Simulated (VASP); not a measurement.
# ScPt3 (Pm-3m) in VASP: further runs, part 3 of 3

VASP 6.6.1. Earlier steps stand in the parts before.

### Step 4. Single point, r2SCAN

This run uses another cell than the first one, of 15.76 Å³/atom.

POSCAR reads:

```
ScPt3
1.0
    3.9798563100      0.0000000000      0.0000000000
    0.0000000000      3.9798563100      0.0000000000
    0.0000000000      0.0000000000      3.9798563100
Sc Pt
1 3
Direct
    0.0000000000      0.0000000000      0.0000000000
    0.0000000000      0.5000000000      0.5000000000
    0.5000000000      0.0000000000      0.5000000000
    0.5000000000      0.5000000000      0.0000000000
```

INCAR.step1 reads:

```
SYSTEM = ScPt3
PREC = Accurate ; ENCUT = 630
ISMEAR = -1 ; SIGMA = 0.1
LREAL = .False. ; LASPH = .True.
NELM = 120 ; NBANDS = 40
GGA = PE ; ALGO = Normal
EDIFF = 1E-5 ; LWAVE = .True.
LCHARG = .False. ; GGA_COMPAT = .False.
```

INCAR.step2 reads:

```
SYSTEM = ScPt3
PREC = Accurate ; ENCUT = 630
EDIFF = 1E-6 ; ISMEAR = -1
SIGMA = 0.1 ; LREAL = .False.
LASPH = .True. ; NELM = 120
ALGO = Normal ; ISIF = 2
LWAVE = .False. ; LCHARG = .False.
METAGGA = R2SCAN ; LMIXTAU = .True.
NBANDS = 40 ; ISTART = 1
GGA_COMPAT = .False.
```

KPOINTS reads:

```
regular mesh
0
Gamma
  9 9 9
  0 0 0
```

Potentials or basis: VASP PAW PBE potentials, release 64 (Sc_sv, Pt_sv_GW).

On the command line:

```sh
> cat potpaw_PBE.64/Sc_sv/POTCAR potpaw_PBE.64/Pt_sv_GW/POTCAR > POTCAR
> cp INCAR.step1 INCAR
> mpirun -np 1 vasp_std > vasp.out
> cp INCAR.step2 INCAR
> mpirun -np 1 vasp_std > vasp.out
```

OUTCAR:

```text
SYSTEM = ScPt3
   PREC = Accurate
   ENCUT = 630
   EDIFF = 1E-6
   ISMEAR = -1
   LREAL = .False.
   LASPH = .True.
   NELM = 120
   ISIF = 2
   METAGGA = R2SCAN
   ISTART = 1

 ion  position               nearest neighbor table
   1  0.000  0.000  0.000-   2 2.81   3 2.81   4 2.81   2 2.81   3 2.81   2 2.81   4 2.81   2 2.81
                             3 2.81   4 2.81   3 2.81   4 2.81
   2  0.000  0.500  0.500-   1 2.81   3 2.81   4 2.81   1 2.81   4 2.81   1 2.81   3 2.81   1 2.81
                             3 2.81   4 2.81   4 2.81   3 2.81
   3  0.500  0.000  0.500-   1 2.81   2 2.81   4 2.81   1 2.81   4 2.81   2 2.81   4 2.81   4 2.81
                             1 2.81   2 2.81   1 2.81   2 2.81
   4  0.500  0.500  0.000-   1 2.81   2 2.81   3 2.81   2 2.81   3 2.81   1 2.81   3 2.81   3 2.81
                             1 2.81   2 2.81   2 2.81   1 2.81

  LATTYP: Found a simple cubic cell.
 ALAT       =     3.9798563100

  Lattice vectors:

 A1 = (   3.9798563100,   0.0000000000,   0.0000000000)
 A2 = (   0.0000000000,   3.9798563100,   0.0000000000)
 A3 = (   0.0000000000,   0.0000000000,   3.9798563100)

Analysis of symmetry for initial positions (statically):
=====================================================================
 Subroutine PRICEL returns:
 Original cell was already a primitive cell.

 Routine SETGRP: Setting up the symmetry group for a
 simple cubic supercell.

 Subroutine GETGRP returns: Found 48 space group operations
 (whereof 48 operations were pure point group operations)
 out of a pool of 48 trial point group operations.

The static configuration has the point symmetry O_h .

Analysis of symmetry for dynamics (positions and initial velocities):
=====================================================================
 Subroutine PRICEL returns:
 Original cell was already a primitive cell.

 Routine SETGRP: Setting up the symmetry group for a
 simple cubic supercell.

 Subroutine GETGRP returns: Found 48 space group operations
 (whereof 48 operations were pure point group operations)
 out of a pool of 48 trial point group operations.

The dynamic configuration has the point symmetry O_h .

 Subroutine INISYM returns: Found 48 space group operations
 (whereof 48 operations are pure point group operations),
 and found     1 'primitive' translations

----------------------------------------------------------------------------------------

                                     Primitive cell

  volume of cell :      63.0380

  direct lattice vectors                    reciprocal lattice vectors
     3.979856310  0.000000000  0.000000000     0.251265353  0.000000000  0.000000000
     0.000000000  3.979856310  0.000000000     0.000000000  0.251265353  0.000000000
     0.000000000  0.000000000  3.979856310     0.000000000  0.000000000  0.251265353

  length of vectors
     3.979856310  3.979856310  3.979856310     0.251265353  0.251265353  0.251265353

  position of ions in fractional coordinates (direct lattice)
     0.000000000  0.000000000  0.000000000
     0.000000000  0.500000000  0.500000000
     0.500000000  0.000000000  0.500000000
     0.500000000  0.500000000  0.000000000

  ion indices of the primitive-cell ions
   primitive index   ion index
[... 28 lines left out ...]

 Found     35 irreducible k-points:

 Following reciprocal coordinates:
            Coordinates               Weight
  0.000000  0.000000  0.000000      1.000000
  0.111111  0.000000  0.000000      6.000000
  0.222222  0.000000  0.000000      6.000000
  0.333333  0.000000  0.000000      6.000000
  0.444444  0.000000  0.000000      6.000000
  0.111111  0.111111  0.000000     12.000000
[... 16 lines left out ...]
  0.333333  0.333333  0.111111     24.000000
  0.444444  0.333333  0.111111     48.000000
 [... further k-points ...]
   k-points           NKPTS =     35   k-points in BZ     NKDIM =     35   number of bands    NBANDS=     40
   number of dos      NEDOS =    301   number of ions     NIONS =      4
   total plane-waves  NPLWV =  46656
   dimension x,y,z NGX =    36 NGY =   36 NGZ =   36
   dimension x,y,z NGXF=    72 NGYF=   72 NGZF=   72
   ions per type =               1   3
   NGX,Y,Z   is equivalent  to a cutoff of  15.04, 15.04, 15.04 a.u.
   NGXF,Y,Z  is equivalent  to a cutoff of  30.08, 30.08, 30.08 a.u.
 SYSTEM =  ScPt3
   PREC   = accura    normal or accurate (medium, high low for compatibility)
   ISTART =      1    job   : 0-new  1-cont  2-samecut
   ICHARG =      0    charge: 1-file 2-atom 10-const
   ISPIN  =      1    spin polarized calculation?
   LNONCOLLINEAR =      F non collinear calculations
   LSORBIT =      F    spin-orbit coupling
   LASPH  =      T    aspherical Exc in radial PAW
   ENCUT  =  630.0 eV  46.30 Ry    6.80 a.u.   8.15  8.15  8.15*2*pi/ulx,y,z
   NELM   =    120;   NELMIN=  2; NELMDL=  0     # of ELM steps
   EDIFF  = 0.1E-05   stopping-criterion for ELM
   LREAL  =      F    real-space projection
   EDIFFG = 0.1E-04   stopping-criterion for IOM
   NSW    =      0    number of steps for IOM
   IBRION =     -1    ionic relax: 0-MD 1-quasi-New 2-CG
   NFREE  =      0    steps in history (QN), initial steepest desc. (CG)
   ISIF   =      2    stress and relaxation
   ISYM   =      2    0-nonsym 1-usesym 2-fastsym
   POTIM  = 0.5000    time-step for ionic-motion
   TEBEG  =    0.0;   TEEND  =   0.0 temperature during run
   PSTRESS=    0.0 pullay stress
   NELECT =      65.0000    total number of electrons
   NUPDOWN=      -1.0000    fix difference up-down
   EMIN   =  10.00;   EMAX   =-10.00  energy-range for DOS
   EFERMI =   0.00;   METHOD = LEGACY
   ISMEAR =    -1;   SIGMA  =   0.10  broadening in eV -4-tet -1-fermi 0-gaus
   EFERMI_NEDOS =   21; number of points for ismear=-14 and -15
   IALGO  =     38    algorithm
   IMIX   =      4    mixing-type and parameters
     AMIX     =   0.40;   BMIX     =  1.00
     AMIX_MAG =   1.60;   BMIX_MAG =  1.00
  volume/ion in A,a.u.               =      15.76       106.35
  Fermi-wavevector in a.u.,A,eV,Ry     =   1.653910  3.125437 37.217628  2.735419
  Thomas-Fermi vector in A             =   2.742268
   LORBIT       =      0    0 simple, 1 ext, 2 COOP (PROOUT), +10 PAW based schemes
   METAGGA = R2SCAN    functional components
   LHFCALC =     F    Hartree Fock is set to
   AEXX    =    0.0000 exact exchange contribution
   IVDW    =     0    specifies the selected vdW correction
   LEPSILON=     F    determine dielectric tensor
   LRPA    =     F    only Hartree local field effects (RPA)
 non-spin polarized calculation
  energy-cutoff  :      630.00
  volume of cell :       63.04
 maximum number of plane-waves:      2301
 NGX is ok and might be reduce to    36
   NGX = 17   NGY = 17   NGZ = 17

 number of electron      64.9999999 magnetization

 Free energy of the ion-electron system (eV)
  ---------------------------------------------------
  ext. energy  EPLUGINS =         0.00000000
  ---------------------------------------------------
  free energy    TOTEN  =      -170.12889382 eV

  energy without entropy =     -170.04913965  energy(sigma->0) =     -170.08901673

 E-fermi :   8.9987     XC(G=0): -14.4081

 val. band max:        8.9764600397   @ k =   0.4444   0.1111   0.1111
 cond. band min:       9.0060660277   @ k =   0.3333   0.2222   0.2222
 fundamental gap:      0.0296059880
 Fermi energy:         8.9986910802

 k-point     1 :       0.0000    0.0000    0.0000
  band No.  band energies     occupation
      1     -91.5099      2.00000
      2     -91.4801      2.00000
      3     -91.4801      2.00000
      4     -45.2433      2.00000
      5     -45.2433      2.00000
      6     -45.2433      2.00000
[... 1021 lines left out ...]
     39      14.3965      0.00000
     40      14.7760      0.00000

 [... further k-points ...]

------------------------ aborting loop because EDIFF is reached ----------------------------------------

  FORCE on cell =-STRESS in cart. coord.  units (eV):
  Direction    XX          YY          ZZ          XY          YZ          ZX
  --------------------------------------------------------------------------------------
  -------------------------------------------------------------------------------------
  Total       -0.0454016     -0.0454016     -0.0454016      0.0000000     -0.0000000      0.0000000
  in kB       -1.1539295     -1.1539295     -1.1539295      0.0000000     -0.0000000      0.0000000
  external PRESSURE =      -1.1539295 kB  Pullay stress =       0.0000000 kB

 VOLUME and BASIS-vectors are now :
 -----------------------------------------------------------------------------
  energy-cutoff  :      630.00
  volume of cell :       63.04
      direct lattice vectors                 reciprocal lattice vectors
     3.979856310  0.000000000  0.000000000     0.251265353  0.000000000  0.000000000
     0.000000000  3.979856310  0.000000000     0.000000000  0.251265353  0.000000000
     0.000000000  0.000000000  3.979856310     0.000000000  0.000000000  0.251265353

 POSITION                                       TOTAL-FORCE (eV/Angst)
 -----------------------------------------------------------------------------------
      0.00000      0.00000      0.00000         0.000000      0.000000      0.000000
      0.00000      1.98993      1.98993         0.000000      0.000000      0.000000
      1.98993      0.00000      1.98993         0.000000      0.000000      0.000000
      1.98993      1.98993      0.00000         0.000000      0.000000      0.000000
 -----------------------------------------------------------------------------------
    total drift:                                0.000000      0.000000      0.000000

  FREE ENERGIE OF THE ION-ELECTRON SYSTEM (eV)
  ---------------------------------------------------
  free  energy   TOTEN  =      -170.1288938204 eV

  energy  without entropy=     -170.0491396461  energy(sigma->0) =     -170.08901673
```

It took 16 min on 1 thread of AMD EPYC, shared host; peak memory 0.25 GiB.

What came out:

| Item | Value |
| --- | --- |
| Free energy | -170.1289 eV |
| Pressure | -0.1 GPa |
| Band gap on the k mesh | zero (an odd number of electrons rules out a gap without spin polarisation) |

Caveat: the PAW data sets were made with another functional, which shifts forces and pressure a little; spin-orbit coupling is left out, which moves the levels of the heavy elements.

### Step 5. The runs side by side

```tsv
cell	gap on the mesh (eV)	pressure (GPa)
a = 4.032 Å, 4 atoms	none	-7.9
a = 3.953 Å, 4 atoms	none	4.5
a = 3.980 Å, 4 atoms	none	-0.1
```

Alike in all rows: task single point; level r2SCAN; potentials or basis VASP PAW PBE potentials, release 64 (Sc_sv, Pt_sv_GW); no spin polarisation; k mesh 9 × 9 × 9; cutoff (eV) 630; smearing fermi-dirac 0.1 eV.

Caveats: the PAW data sets were made with another functional, which shifts forces and pressure a little; spin-orbit coupling is left out, which moves the levels of the heavy elements; the cell stands under tension (at least some runs); the cell stands under pressure (at least some runs).

Absolute energies hang on the potentials; compare differences alone.

The gap in the log of VASP goes by the Fermi energy; the results here count the filled bands.